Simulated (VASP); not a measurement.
# Gap, carriers and strain in CdCl2 (R-3m), part 6 of 11

Aim: the gap of CdCl2, the masses at its band edges and their response to strain. The start is a cell from a database of measured crystal structures.

VASP 6.6.1, plane waves and PAW; the level of theory is named at each step.

So far, least gap on mesh and path (eV): step 3 (bands on a dense mesh, PBEsol) 3.39; step 5 (bands with spin-orbit coupling, PBEsol, spin-orbit coupling) 3.38; step 8 (bands on the mesh of the strain series, PBEsol) 3.39.

The database entry behind the starting cell has ideal inner coordinates that were not refined, so it need not match the best structure at ambient conditions.

## (9) Strained cell, atoms relaxed, strain hydrostatic -0.5 %

Level of this step: PBEsol; plane waves and PAW (Cd, Cl) (VASP).

Strain can move atoms inside the cell where symmetry leaves them free, so a relaxation comes before the gap is read.

The input, INCAR:

```
SYSTEM = CdCl2
PREC = Accurate
ENCUT = 400
EDIFF = 1E-06
NELM = 100
ISMEAR = 0
SIGMA = 0.02
LREAL = .FALSE.
ALGO = Normal
GGA = PS
NBANDS = 19
LORBIT = 11
LWAVE = .FALSE.
LCHARG = .FALSE.
KPAR = 4
IBRION = 2
NSW = 30
ISIF = 2
EDIFFG = -0.003
```

The input, POSCAR:

```
CdCl2
1.0
    1.9153750418      1.1058422965      5.7909000000
   -1.9153750418      1.1058422965      5.7909000000
    0.0000000000     -2.2116845921      5.7909000000
Cd Cl
1 2
Direct
    0.0000000000      0.0000000000      0.0000000000
    0.2525217022      0.2525217022      0.2525217022
    0.7474782978      0.7474782978      0.7474782978
```

The input, KPOINTS:

```
Automatic mesh
0
Gamma
8 8 8
0 0 0
```

Potentials, in the order of the species: Cd and Cl (PBE family, release 64).

Run with:

```console
mpirun -np 4 vasp_std
```

What it wrote:

```text
[... set-up lines as in an earlier step ...]
 entering main loop
       N       E                     dE             d eps       ncg     rms          rms(c)
DAV:   1     0.159074922162E+03    0.15907E+03   -0.11460E+04  2526   0.101E+03
DAV:   2     0.405660714625E+00   -0.15867E+03   -0.15382E+03  3042   0.268E+02
DAV:   3    -0.886588098269E+01   -0.92715E+01   -0.92417E+01  2922   0.674E+01
DAV:   4    -0.895938455361E+01   -0.93504E-01   -0.93474E-01  3144   0.706E+00
DAV:   5    -0.896068945336E+01   -0.13049E-02   -0.13049E-02  3121   0.796E-01    0.865E+00
DAV:   6    -0.845086617091E+01    0.50982E+00   -0.89568E-01  2753   0.140E+01    0.696E+00
DAV:   7    -0.841571328542E+01    0.35153E-01   -0.32866E-01  2850   0.443E+00    0.317E+00
DAV:   8    -0.841312101465E+01    0.25923E-02   -0.71107E-02  2770   0.325E+00    0.587E-01
DAV:   9    -0.841184728588E+01    0.12737E-02   -0.91139E-03  2816   0.139E+00    0.221E-01
DAV:  10    -0.841189577514E+01   -0.48489E-04   -0.78020E-04  2938   0.220E-01    0.406E-02
DAV:  11    -0.841189216441E+01    0.36107E-05   -0.10773E-04  2839   0.122E-01    0.224E-02
DAV:  12    -0.841190317094E+01   -0.11007E-04   -0.20940E-05  2621   0.387E-02    0.627E-03
DAV:  13    -0.841190345896E+01   -0.28802E-06   -0.23016E-06  3044   0.189E-02
   1 F= -.84119035E+01 E0= -.84119035E+01  d E =-.841190E+01
 curvature:   0.00 expect dE= 0.000E+00 dE for cont linesearch  0.000E+00
 trial: gam= 0.00000 g(F)=  0.101E-02 g(S)=  0.000E+00 ort = 0.000E+00 (trialstep = 0.100E+01)
 search vector abs. value=  0.101E-02
 bond charge predicted
       N       E                     dE             d eps       ncg     rms          rms(c)
DAV:   1    -0.841246436521E+01   -0.56119E-03   -0.89119E-02  2482   0.141E+00    0.165E-01
DAV:   2    -0.841275986128E+01   -0.29550E-03   -0.32571E-03  2747   0.344E-01    0.558E-02
DAV:   3    -0.841275125580E+01    0.86055E-05   -0.28658E-05  3097   0.390E-02    0.370E-02
DAV:   4    -0.841274795535E+01    0.33004E-05   -0.37955E-05  2669   0.336E-02    0.102E-02
DAV:   5    -0.841274797777E+01   -0.22421E-07   -0.57210E-06  2623   0.140E-02
   2 F= -.84127480E+01 E0= -.84127480E+01  d E =-.844519E-03
 trial-energy change:   -0.000845  1 .order   -0.000843   -0.001006   -0.000679
 step:   3.0754(harm=  3.0754)  dis= 0.01515  next Energy=    -8.413451 (dE=-0.155E-02)
 bond charge predicted
       N       E                     dE             d eps       ncg     rms          rms(c)
DAV:   1    -0.841224185740E+01    0.50610E-03   -0.38482E-01  2482   0.292E+00    0.337E-01
DAV:   2    -0.841352373669E+01   -0.12819E-02   -0.14137E-02  2750   0.716E-01    0.116E-01
DAV:   3    -0.841348834214E+01    0.35395E-04   -0.12455E-04  3087   0.815E-02    0.771E-02
DAV:   4    -0.841347475195E+01    0.13590E-04   -0.15673E-04  2652   0.683E-02    0.218E-02
DAV:   5    -0.841347468831E+01    0.63645E-07   -0.24021E-05  2617   0.287E-02    0.105E-02
DAV:   6    -0.841347331217E+01    0.13761E-05   -0.23793E-06  2126   0.921E-03    0.316E-03
DAV:   7    -0.841347298073E+01    0.33144E-06   -0.23639E-06  2116   0.814E-03
   3 F= -.84134730E+01 E0= -.84134730E+01  d E =-.156952E-02
 curvature:  -1.54 expect dE=-0.115E-05 dE for cont linesearch -0.115E-05
 trial: gam=-0.02650 g(F)=  0.747E-06 g(S)=  0.000E+00 ort = 0.274E-04 (trialstep = 0.142E+01)
 search vector abs. value=  0.654E-09
 reached required accuracy - stopping structural energy minimisation
```

The job ended after 31 s (4 MPI ranks of AMD EPYC 9R45, shared host; peak memory 1 GiB).

From OUTCAR (step 9):

```text
   ENCUT  =  400.0 eV  29.40 Ry    5.42 a.u.  10.11 10.11 10.11*2*pi/ulx,y,z

   NELECT =      26.0000    total number of electrons

 E-fermi :  -0.1170

 k-point     1 :       0.0000    0.0000    0.0000
  band No.  band energies     occupation
    ...
      9      -0.9214      2.00000
     10      -0.9214      2.00000
     11      -0.4460      2.00000
     12      -0.4435      2.00000
     13      -0.4435      2.00000
     14       3.1781      0.00000
     15       5.7455      0.00000
     16       8.7123      0.00000
     17       8.7123      0.00000
     18      10.7959      0.00000
    ...

  Total        0.0214437      0.0214437      0.1988819      0.0000000      0.0000000      0.0000000
  in kB        0.4668368      0.4668368      4.3297369      0.0000000      0.0000000      0.0000000
  external PRESSURE =       1.7544702 kB  Pullay stress =       0.0000000 kB

 POSITION                                       TOTAL-FORCE (eV/Angst)
 -----------------------------------------------------------------------------------
      0.00000      0.00000      0.00000        -0.000000      0.000000     -0.000000
      0.00000      0.00000      4.37183         0.000000     -0.000000     -0.002782
      0.00000      0.00000     13.00087         0.000000      0.000000      0.002782
 -----------------------------------------------------------------------------------
    total drift:                               -0.000000      0.000000     -0.000000

  FREE ENERGIE OF THE ION-ELECTRON SYSTEM (eV)
  ---------------------------------------------------
  free  energy   TOTEN  =        -8.4134729807 eV

  energy  without entropy=       -8.4134729807  energy(sigma->0) =       -8.41347298

[... 3 parts as in an earlier step ...]

[... 14 further parts left out ...]
```

CONTCAR:

```
CdCl2
   1.00000000000000
     1.9153750418000000    1.1058422965000001    5.7908999999999997
    -1.9153750418000000    1.1058422965000001    5.7908999999999997
     0.0000000000000000   -2.2116845921000001    5.7908999999999997
  Cd              Cl
     1     2
Direct
     0.0000000000000000    0.0000000000000000    0.0000000000000000
     0.2516495445727915    0.2516495445727915    0.2516495445727915
     0.7483504554272086    0.7483504554272086    0.7483504554272086
```

The steps of the relaxation:

```
step  energy less that of the first step (eV)  largest force (eV/Å)
   1                                   0.0000                0.1021
   2                                  -0.0008                0.0689
   3                                  -0.0016                0.0028
```

The atoms that moved most (Å):

```
atom     dx     dy      dz  length
 Cl3  0.000  0.000   0.015   0.015
 Cl2  0.000  0.000  -0.015   0.015
```

The relaxed structure:

```
Cd Cl
1.0
     1.91538    1.10584    5.79090
    -1.91538    1.10584    5.79090
     0.00000   -2.21168    5.79090
Cd Cl
1 2
Cartesian
  0.0000 0.0000 0.0000
  0.0000 0.0000 4.3718
  0.0000 0.0000 13.0009
```

Numbers from this step:

* SCF cycles: 25
* bands: 19
* free energy (TOTEN): -8.413 eV
* Fermi energy: -0.117 eV
* pressure: 0.1754 GPa
* gap on the k-mesh: 3.401 eV
* least direct gap on the k-mesh: 3.622 eV

The relaxation ends 0.5 meV an atom lower, with a largest force of 0.0028 eV/Å.

## (10) Bands of the strained cell, strain hydrostatic -0.5 %

The gap is read at the strained, relaxed geometry.

Changes to INCAR since step 9:

```diff
@@ -10,3 +10,3 @@
 GGA = PS
-NBANDS = 19
+NBANDS = 26
 LORBIT = 11
@@ -15,5 +15,2 @@
 KPAR = 4
-IBRION = 2
-NSW = 30
 ISIF = 2
-EDIFFG = -0.003
```

The input, POSCAR:

```
CdCl2
1.0
    1.9153750418      1.1058422965      5.7909000000
   -1.9153750418      1.1058422965      5.7909000000
    0.0000000000     -2.2116845921      5.7909000000
Cd Cl
1 2
Direct
    0.0000000000      0.0000000000      0.0000000000
    0.2516495446      0.2516495446      0.2516495446
    0.7483504554      0.7483504554      0.7483504554
```

KPOINTS is that of step 9.

The input, KPOINTS_OPT:

```
Line mode
16
Line-mode
Reciprocal
  0.00000000   0.00000000   0.00000000 GAMMA
  0.50000000   0.00000000   0.00000000 L

  0.50000000   0.00000000   0.00000000 L
  0.50000000   0.19097768  -0.19097768 B1

  0.80902232   0.50000000   0.19097768 B
  0.50000000   0.50000000   0.50000000 Z

  0.50000000   0.50000000   0.50000000 Z
  0.00000000   0.00000000   0.00000000 GAMMA

  0.00000000   0.00000000   0.00000000 GAMMA
  0.34548884   0.00000000  -0.34548884 X

  0.65451116   0.34548884   0.00000000 Q
  0.50000000   0.50000000   0.00000000 F

  0.50000000   0.50000000   0.00000000 F
  0.65451116   0.65451116   0.19097768 P1

  0.65451116   0.65451116   0.19097768 P1
  0.50000000   0.50000000   0.50000000 Z

  0.50000000   0.00000000   0.00000000 L
  0.80902232   0.34548884   0.34548884 P
```

Run with:

```console
mpirun -np 4 vasp_std
```

What it wrote:

```text
[... set-up lines as in an earlier step ...]
 entering main loop
       N       E                     dE             d eps       ncg     rms          rms(c)
DAV:   1     0.153273547244E+03    0.15327E+03   -0.10800E+04  3532   0.734E+02
DAV:   2    -0.512204321810E+00   -0.15379E+03   -0.14644E+03  4084   0.213E+02
DAV:   3    -0.889688682469E+01   -0.83847E+01   -0.83474E+01  4176   0.514E+01
DAV:   4    -0.896665796328E+01   -0.69771E-01   -0.69751E-01  4166   0.477E+00
DAV:   5    -0.896763225754E+01   -0.97429E-03   -0.97425E-03  4264   0.562E-01    0.846E+00
DAV:   6    -0.845550272794E+01    0.51213E+00   -0.68403E-01  3956   0.102E+01    0.684E+00
DAV:   7    -0.841705913659E+01    0.38444E-01   -0.23305E-01  4046   0.295E+00    0.321E+00
DAV:   8    -0.841411372791E+01    0.29454E-02   -0.48670E-02  4078   0.205E+00    0.558E-01
DAV:   9    -0.841344996988E+01    0.66376E-03   -0.54707E-03  4096   0.851E-01    0.233E-01
DAV:  10    -0.841345796824E+01   -0.79984E-05   -0.50670E-04  3958   0.170E-01    0.434E-02
DAV:  11    -0.841346767060E+01   -0.97024E-05   -0.12414E-04  3886   0.100E-01    0.302E-02
DAV:  12    -0.841347232672E+01   -0.46561E-05   -0.17174E-05  3726   0.266E-02    0.101E-02
DAV:  13    -0.841347278740E+01   -0.46068E-06   -0.17360E-06  3846   0.112E-02
   1 F= -.84134728E+01 E0= -.84134728E+01  d E =-.577441E-36
 Start KPOINTS_OPT (optional k-point list driver)
k-point batch [1-65\144]
       N       E                     dE             ncg
DAV:   1     0.179059635897E+04   -0.26878E+05     3476
DAV:   2    -0.839972210450E+04   -0.10190E+05     4066
DAV:   3    -0.896711809293E+04   -0.56740E+03     4106
DAV:   4    -0.897192809420E+04   -0.48100E+01     4146
DAV:   5    -0.897199532598E+04   -0.67232E-01     4234
DAV:   6    -0.897199657596E+04   -0.12500E-02     4148
DAV:   7    -0.897199660250E+04   -0.26537E-04     4246
DAV:   8    -0.897199660301E+04   -0.51216E-06     3102
[...]
k-point batch [131-144\144]
       N       E                     dE             ncg
DAV:   1     0.355883276208E+05   -0.10408E+05      752
DAV:   2     0.335046961923E+05   -0.20836E+04      878
DAV:   3     0.333917396793E+05   -0.11296E+03      930
DAV:   4     0.333907655733E+05   -0.97411E+00      904
DAV:   5     0.333907510034E+05   -0.14570E-01      904
DAV:   6     0.333907507264E+05   -0.27703E-03      928
DAV:   7     0.333907507205E+05   -0.58657E-05      920
DAV:   8     0.333907507204E+05   -0.11035E-06      680
```

Elapsed: 47 s, on 4 MPI ranks; peak memory 1.2 GiB.

From OUTCAR (step 10):

```text
   NELECT =      26.0000    total number of electrons

 E-fermi :  -0.0515

 k-point     1 :       0.0000    0.0000    0.0000
  band No.  band energies     occupation
    ...
      9      -0.9214      2.00000
     10      -0.9214      2.00000
     11      -0.4460      2.00000
     12      -0.4435      2.00000
     13      -0.4435      2.00000
     14       3.1781      0.00000
     15       5.7453      0.00000
     16       8.7124      0.00000
     17       8.7124      0.00000
     18      10.7964      0.00000
    ...

  Total        0.0287994      0.0287994      0.2052265      0.0000000      0.0000000      0.0000000
  in kB        0.6269753      0.6269753      4.4678615      0.0000000      0.0000000      0.0000000
  external PRESSURE =       1.9072707 kB  Pullay stress =       0.0000000 kB

 POSITION                                       TOTAL-FORCE (eV/Angst)
 -----------------------------------------------------------------------------------
      0.00000      0.00000      0.00000         0.000000     -0.000000      0.000000
      0.00000      0.00000      4.37183         0.000000     -0.000000     -0.001977
      0.00000      0.00000     13.00087         0.000000      0.000000      0.001977
 -----------------------------------------------------------------------------------
    total drift:                                0.000000      0.000000      0.000000

  FREE ENERGIE OF THE ION-ELECTRON SYSTEM (eV)
  ---------------------------------------------------
  free  energy   TOTEN  =        -8.4134727874 eV

  energy  without entropy=       -8.4134727874  energy(sigma->0) =       -8.41347279

[... 8 parts as in an earlier step ...]

[... 9 further parts left out ...]
```

This step gave:

```
SCF cycles                        : 13
bands                             : 26
Fermi energy                      : -0.0515 eV
pressure                          : 0.1907 GPa
least gap on mesh and path        : 3.401 eV
least direct gap on mesh and path : 3.622 eV
```

Electronic bands along the path, in eV, zero at the valence-band top; v1 is the highest filled band, c1 the lowest empty one:

```
          point     v4     v3     v2     v1    c1    c2    c3    c4
              Γ  -0.70  -0.22  -0.22  -0.22  3.40  5.97  8.94  8.94
0.53 of the way  -1.42  -1.16  -0.32  -0.31  4.87  7.14  8.32  9.78
              L  -1.64  -1.56  -0.68  -0.35  4.98  7.28  9.26  9.77
0.47 of the way  -1.97  -1.85  -0.50  -0.50  5.26  8.06  9.09  9.24
             B1  -2.15  -1.76  -0.48  -0.35  5.24  8.02  8.43  9.49
      jump to B  -2.15  -1.76  -0.48  -0.35  5.24  8.02  8.43  9.49
0.53 of the way  -1.30  -0.90  -0.69  -0.22  5.00  7.60  8.33  9.08
              Z  -0.83  -0.83  -0.10  -0.10  4.55  6.05  9.25  9.25
0.53 of the way  -0.76  -0.71  -0.16  -0.16  3.91  6.02  9.06  9.06
              Γ  -0.70  -0.22  -0.22  -0.22  3.40  5.97  8.94  8.94
0.47 of the way  -1.77  -0.99  -0.66  -0.02  4.97  7.48  7.86  9.59
              X  -2.33  -1.78  -0.48  -0.37  5.27  8.17  8.38  9.79
      jump to Q  -2.33  -1.78  -0.48  -0.37  5.27  8.17  8.38  9.79
0.47 of the way  -2.03  -1.28  -0.38  -0.14  4.82  7.19  8.57  9.39
              F  -1.75  -1.22  -0.09   0.00  4.41  6.48  8.81  9.44
0.53 of the way  -1.74  -1.24  -0.10  -0.07  4.45  6.57  8.85  9.48
             P1  -1.70  -1.26  -0.23  -0.14  4.54  6.77  8.95  9.59
0.47 of the way  -1.27  -0.92  -0.72  -0.12  4.91  7.23  8.70  9.64
              Z  -0.83  -0.83  -0.10  -0.10  4.55  6.05  9.25  9.25
      jump to L  -1.64  -1.56  -0.68  -0.35  4.98  7.28  9.26  9.77
0.47 of the way  -1.61  -1.52  -0.55  -0.28  4.84  7.16  9.19  9.56
              P  -1.70  -1.26  -0.23  -0.14  4.54  6.77  8.95  9.59
```

Of the projections kept (Cd, Cl), the largest for each band there; the rest of the weight can lie on other orbitals:

```
point       v4       v3       v2       v1       c1       c2       c3       c4
    Γ  Cl 0.97  Cl 0.99  Cl 0.86  Cl 0.86  Cd 0.51  Cd 0.72  Cd 0.94  Cd 0.94
    L  Cl 0.94  Cl 0.93  Cl 0.86  Cl 0.87  Cd 0.61  Cd 0.56  Cd 0.50  Cl 0.53
   B1  Cl 0.84  Cl 0.89  Cl 0.89  Cl 0.89  Cd 0.58  Cd 0.59  Cl 0.60  Cd 0.50
    B  Cl 0.84  Cl 0.89  Cl 0.89  Cl 0.89  Cd 0.58  Cd 0.59  Cl 0.60  Cd 0.50
    Z  Cl 0.97  Cl 0.97  Cl 0.86  Cl 0.86  Cl 0.56  Cd 0.58  Cd 0.93  Cd 0.93
    Γ  Cl 0.97  Cl 0.99  Cl 0.86  Cl 0.86  Cd 0.51  Cd 0.72  Cd 0.94  Cd 0.94
```

Between step 8 and this run (strain hydrostatic -0.5 %) the value for the least gap on mesh and path moves from 3.39 eV to 3.40 eV.

## (11) Strained cell, atoms relaxed, strain hydrostatic 0.5 %

Changes to INCAR since step 10:

```diff
@@ -10,3 +10,3 @@
 GGA = PS
-NBANDS = 26
+NBANDS = 19
 LORBIT = 11
@@ -15,2 +15,5 @@
 KPAR = 4
+IBRION = 2
+NSW = 30
 ISIF = 2
+EDIFFG = -0.003
```

The input, POSCAR:

```
CdCl2
1.0
    1.9346250422      1.1169562895      5.8491000000
   -1.9346250422      1.1169562895      5.8491000000
    0.0000000000     -2.2339125779      5.8491000000
Cd Cl
1 2
Direct
    0.0000000000      0.0000000000      0.0000000000
    0.2525217022      0.2525217022      0.2525217022
    0.7474782978      0.7474782978      0.7474782978
```

KPOINTS is that of step 10.

Run with:

```console
mpirun -np 4 vasp_std
```

What it wrote:

```text
[... set-up lines as in an earlier step ...]
 entering main loop
       N       E                     dE             d eps       ncg     rms          rms(c)
DAV:   1     0.160531131750E+03    0.16053E+03   -0.11301E+04  2545   0.100E+03
DAV:   2     0.740831557786E+00   -0.15979E+03   -0.15547E+03  2992   0.267E+02
DAV:   3    -0.888047032769E+01   -0.96213E+01   -0.95906E+01  2856   0.681E+01
DAV:   4    -0.898307460246E+01   -0.10260E+00   -0.10256E+00  3210   0.734E+00
[...]
DAV:  11    -0.841404070987E+01   -0.12515E-05   -0.91930E-05  2801   0.105E-01    0.215E-02
DAV:  12    -0.841405322885E+01   -0.12519E-04   -0.21516E-05  2618   0.405E-02    0.503E-03
DAV:  13    -0.841405348765E+01   -0.25880E-06   -0.24047E-06  3111   0.191E-02
   1 F= -.84140535E+01 E0= -.84140535E+01  d E =-.841405E+01
[...]
2 F= -.84148408E+01 E0= -.84148408E+01  d E =-.787305E-03
[...]
3 F= -.84155686E+01 E0= -.84155686E+01  d E =-.151509E-02
[...]
4 F= -.84156089E+01 E0= -.84156089E+01  d E =-.155545E-02
[...]
reached required accuracy - stopping structural energy minimisation
```

Run time: 46 s. Hardware: 4 MPI ranks; peak memory 1.1 GiB; 3 min of CPU time.

From OUTCAR (step 11):

```text
  Total       -0.3635294     -0.3635294      0.0463426      0.0000000      0.0000000      0.0000000
  in kB       -7.6802755     -7.6802755      0.9790795      0.0000000      0.0000000      0.0000000
  external PRESSURE =      -4.7938239 kB  Pullay stress =       0.0000000 kB

 POSITION                                       TOTAL-FORCE (eV/Angst)
 -----------------------------------------------------------------------------------
     -1.93463     -1.11696     11.69820         0.000000      0.000000     -0.000000
      0.00000      0.00000      4.44709         0.000000     -0.000000     -0.001452
      0.00000      0.00000     13.10021         0.000000      0.000000      0.001452
 -----------------------------------------------------------------------------------
    total drift:                               -0.000000     -0.000000      0.000000

  FREE ENERGIE OF THE ION-ELECTRON SYSTEM (eV)
  ---------------------------------------------------
  free  energy   TOTEN  =        -8.4156089395 eV

  energy  without entropy=       -8.4156089395  energy(sigma->0) =       -8.41560894

[... 2 parts as in an earlier step ...]

[... 2 further parts left out ...]
[key lines of the parts left out:]
E-fermi :  -0.3391
```

Relaxation path:

```
step  energy less that of the first step (eV)  largest force (eV/Å)
   1                                   0.0000                0.0978
   2                                  -0.0008                0.0682
   3                                  -0.0015                0.0164
   4                                  -0.0016                0.0015
```

The atoms that moved most (Å):

```
atom     dx     dy      dz  length
 Cl2  0.000  0.000   0.016   0.016
 Cl3  0.000  0.000  -0.016   0.016
```

Final coordinates:

```cif
data_structure
_symmetry_space_group_name_H-M 'P 1'
_symmetry_Int_Tables_number 1
_cell_length_a 6.2612
_cell_length_b 6.2612
_cell_length_c 6.2612
_cell_angle_alpha 35.996
_cell_angle_beta 35.996
_cell_angle_gamma 35.996
_cell_volume 75.84
loop_
_atom_site_label
_atom_site_type_symbol
_atom_site_fract_x
_atom_site_fract_y
_atom_site_fract_z
_atom_site_occupancy
Cd1 Cd 0.00000 0.00000 0.00000 1
Cl2 Cl 0.25343 0.25343 0.25343 1
Cl3 Cl 0.74657 0.74657 0.74657 1
```

The relaxation ends 0.5 meV an atom lower, with a largest force of 0.0015 eV/Å.

(Continued in part 7 of 11.)

[Lines on the potential files, build, host, timing and source positions are cut from VASP's logs without a mark.]

[Logs are printed without paths, hosts, clocks, repeated set-up lines and the standing remarks that a program may print on its own settings, such as how far it seeks lower states.]

[Hosts, paths, dates, database ids (printed as entryN), source tags and the programs' standing remarks are cut or masked in the printed files.]

[In band tables of VASP the shares of atoms and orbitals are scaled to a sum of 1 inside the atoms' spheres.]

[Gaps and slopes under strain along one axis are those of the sampled path and mesh points; where strain splits equal valleys, another of them can be the edge.]
